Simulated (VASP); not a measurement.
# CdAg (P4/mmm) in VASP: a series of runs, part 2 of 2

VASP 6.6.1. Earlier steps stand in the parts before.

### 4 Single point, PBEsol (strain -0.025 along x and y, +0.000 along z, atoms carried along)

The input, INCAR:

```
  ALGO = Fast
  EDIFF = 1E-7
  ENCUT = 520
  GGA = PS
  ISIF = 2
  ISMEAR = 0
  LASPH = T
  LCHARG = T
  LELF = T
  LREAL = F
  LVHAR = T
  LWAVE = F
  NBANDS = 18
  NELM = 100
  PREC = Accurate
  SIGMA = 0.15
```

The input, KPOINTS:

```
k-points
0
Gamma
  14 14 14
```

The input, POSCAR:

```
CdAg
1.0
    3.2467500000      0.0000000000      0.0000000000
    0.0000000000      3.2467500000      0.0000000000
    0.0000000000      0.0000000000      3.3300000000
Cd Ag
1 1
Direct
    0.5000000000      0.5000000000      0.5000000000
    0.0000000000      0.0000000000      0.0000000000
```

Potentials or basis: VASP PAW PBE potentials, release 64 (Cd, Ag).

Run with:

```sh
cat potpaw_PBE.64/Cd/POTCAR potpaw_PBE.64/Ag/POTCAR > POTCAR
mpirun -np 1 vasp_std > vasp.out
```

OUTCAR:

```text
EDIFF = 1E-7
   ENCUT = 520
   GGA = PS
   ISIF = 2
   ISMEAR = 0
   LASPH = T
   LREAL = F
   NELM = 100
   PREC = Accurate

 ion  position               nearest neighbor table
   1  0.500  0.500  0.500-   2 2.84   2 2.84   2 2.84   2 2.84   2 2.84   2 2.84   2 2.84   2 2.84

   2  0.000  0.000  0.000-   1 2.84   1 2.84   1 2.84   1 2.84   1 2.84   1 2.84   1 2.84   1 2.84

  LATTYP: Found a simple tetragonal cell.
 ALAT       =     3.2467500000
 C/A-ratio  =     1.0256410256

  Lattice vectors:

 A1 = (   3.2467500000,   0.0000000000,   0.0000000000)
 A2 = (   0.0000000000,   3.2467500000,   0.0000000000)
 A3 = (   0.0000000000,   0.0000000000,   3.3300000000)

Analysis of symmetry for initial positions (statically):
=====================================================================
 Subroutine PRICEL returns:
 Original cell was already a primitive cell.

 Routine SETGRP: Setting up the symmetry group for a
 simple tetragonal supercell.

 Subroutine GETGRP returns: Found 16 space group operations
 (whereof 16 operations were pure point group operations)
 out of a pool of 16 trial point group operations.

The static configuration has the point symmetry D_4h.

Analysis of symmetry for dynamics (positions and initial velocities):
=====================================================================
 Subroutine PRICEL returns:
 Original cell was already a primitive cell.

 Routine SETGRP: Setting up the symmetry group for a
 simple tetragonal supercell.

 Subroutine GETGRP returns: Found 16 space group operations
 (whereof 16 operations were pure point group operations)
 out of a pool of 16 trial point group operations.

The dynamic configuration has the point symmetry D_4h.

 Subroutine INISYM returns: Found 16 space group operations
 (whereof 16 operations are pure point group operations),
 and found     1 'primitive' translations

[... 108 lines left out ...]
   EFERMI =   0.00;   METHOD = LEGACY
   ISMEAR =     0;   SIGMA  =   0.15  broadening in eV -4-tet -1-fermi 0-gaus
   EFERMI_NEDOS =   21; number of points for ismear=-14 and -15
   IALGO  =     68    algorithm
   IMIX   =      4    mixing-type and parameters
     AMIX     =   0.40;   BMIX     =  1.00
     AMIX_MAG =   1.60;   BMIX_MAG =  1.00
  volume/ion in A,a.u.               =      17.55       118.44
  Fermi-wavevector in a.u.,A,eV,Ry     =   1.421904  2.687008 27.508390  2.021810
  Thomas-Fermi vector in A             =   2.542664
   LORBIT       =      0    0 simple, 1 ext, 2 COOP (PROOUT), +10 PAW based schemes
   GGA     = PS    functional components
   LHFCALC =     F    Hartree Fock is set to
   AEXX    =    0.0000 exact exchange contribution
   IVDW    =     0    specifies the selected vdW correction
   LEPSILON=     F    determine dielectric tensor
   LRPA    =     F    only Hartree local field effects (RPA)
 non-spin polarized calculation
 RMM-DIIS sequential band-by-band and
 Gauss-broadening in eV      SIGMA  =   0.15
  energy-cutoff  :      520.00
  volume of cell :       35.10
 maximum number of plane-waves:       968
   NGX = 13   NGY = 13   NGZ = 13

 number of electron      22.9999988 magnetization

 Free energy of the ion-electron system (eV)
  ---------------------------------------------------
  ext. energy  EPLUGINS =         0.00000000
  ---------------------------------------------------
  free energy    TOTEN  =        -4.64290737 eV

  energy without entropy =       -4.63812163  energy(sigma->0) =       -4.64051450

 E-fermi :   6.2261     XC(G=0): -12.3165

 val. band max:        6.2229975284   @ k =   0.5000   0.2143   0.5000
 cond. band min:       6.2329139459   @ k =   0.2857   0.2857   0.4286
 fundamental gap:      0.0099164175
 Fermi energy:         6.2261046956

 k-point     1 :       0.0000    0.0000    0.0000
  band No.  band energies     occupation
      1      -3.3929      2.00000
      2      -3.3702      2.00000
      3      -3.0165      2.00000
      4      -2.5804      2.00000
      5      -2.5804      2.00000
      6      -2.5314      2.00000
[... 481 lines left out ...]
      5      -2.6217      2.00000
      6      -0.3336      2.00000
[... 10 lines left out ...]
     17      19.4703      0.00000
     18      19.9483      0.00000

 [... further k-points ...]
[... 5 lines left out ...]
  --------------------------------------------------------------------------------------
  -------------------------------------------------------------------------------------
  Total        0.8191465      0.8191465      0.8067844      0.0000000     -0.0000000      0.0000000
  in kB       37.3878287     37.3878287     36.8235936      0.0000000     -0.0000000      0.0000000
  external PRESSURE =      37.1997503 kB  Pullay stress =       0.0000000 kB

 VOLUME and BASIS-vectors are now :
 -----------------------------------------------------------------------------
  energy-cutoff  :      520.00
  volume of cell :       35.10
      direct lattice vectors                 reciprocal lattice vectors
     3.246750000  0.000000000  0.000000000     0.308000308  0.000000000  0.000000000
     0.000000000  3.246750000  0.000000000     0.000000000  0.308000308  0.000000000
     0.000000000  0.000000000  3.330000000     0.000000000  0.000000000  0.300300300

 POSITION                                       TOTAL-FORCE (eV/Angst)
 -----------------------------------------------------------------------------------
      1.62338      1.62338      1.66500         0.000000      0.000000      0.000000
      0.00000      0.00000      0.00000         0.000000      0.000000      0.000000
 -----------------------------------------------------------------------------------
    total drift:                                0.000000      0.000000     -0.000000

  FREE ENERGIE OF THE ION-ELECTRON SYSTEM (eV)
  ---------------------------------------------------
  free  energy   TOTEN  =        -4.6429073697 eV

  energy  without entropy=       -4.6381216344  energy(sigma->0) =       -4.64051450
```

OSZICAR:

```text
N       E                     dE             d eps       ncg     rms          rms(c)
DAV:   1     0.154500593825E+03    0.15450E+03   -0.11967E+04 10488   0.125E+03
DAV:   2    -0.199281594415E+01   -0.15649E+03   -0.15053E+03 10730   0.316E+02
DAV:   3    -0.512607572300E+01   -0.31333E+01   -0.31260E+01 11680   0.519E+01
DAV:   4    -0.513446315179E+01   -0.83874E-02   -0.83867E-02 11110   0.250E+00
DAV:   5    -0.513452333109E+01   -0.60179E-04   -0.60179E-04 11080   0.225E-01    0.759E+00
RMM:   6    -0.467869814106E+01    0.45583E+00   -0.11509E+00 10384   0.884E+00    0.474E+00
RMM:   7    -0.465084676653E+01    0.27851E-01   -0.36715E-02 10552   0.161E+00    0.279E+00
RMM:   8    -0.464314039491E+01    0.77064E-02   -0.63821E-03 10737   0.807E-01    0.419E-01
RMM:   9    -0.464289388931E+01    0.24651E-03   -0.98897E-04 11028   0.342E-01    0.773E-02
RMM:  10    -0.464290528273E+01   -0.11393E-04   -0.74152E-05 11113   0.724E-02    0.291E-02
RMM:  11    -0.464290771023E+01   -0.24275E-05   -0.95459E-06 11301   0.303E-02    0.108E-02
RMM:  12    -0.464290731661E+01    0.39362E-06   -0.27818E-06 11178   0.131E-02    0.549E-03
RMM:  13    -0.464290736970E+01   -0.53093E-07   -0.65942E-07  9147   0.635E-03
   1 F= -.46429074E+01 E0= -.46405145E+01  d E =-.478574E-02
```

Run time: 65 s. Hardware: 1 thread of Intel Xeon Platinum 8488C (Sapphire Rapids), shared host; peak memory 0.29 GiB.

Results:

```
Free energy            : -4.6429 eV
Pressure               : 3.7 GPa
Band gap on the k mesh : none (metal or under the smearing width)
```

Caveat: the PAW data sets were made with another functional, which shifts forces and pressure a little.

### 5 The runs side by side

```tsv
cell	further INCAR settings	gap on the mesh (eV)	pressure (GPa)
strain -0.050 along x and y, +0.050 along z, atoms carried along	ALGO = Fast; EDIFF = 1e-06; NBANDS = 18	none	4.2
strain +0.000 along x and y, -0.050 along z, atoms carried along	ALGO = Fast; EDIFF = 1e-06; NBANDS = 18	none	3.9
strain -0.025 along x and y, +0.000 along z, atoms carried along	ALGO = Fast; EDIFF = 1e-07; NBANDS = 18	none	3.7
```

Alike in all rows: task single point; level PBEsol; potentials or basis VASP PAW PBE potentials, release 64 (Cd, Ag); no spin polarisation; k mesh 14 × 14 × 14; cutoff (eV) 520; smearing gaussian 0.15 eV.

Caveats: the PAW data sets were made with another functional, which shifts forces and pressure a little.

Absolute energies hang on the potentials; compare differences alone.
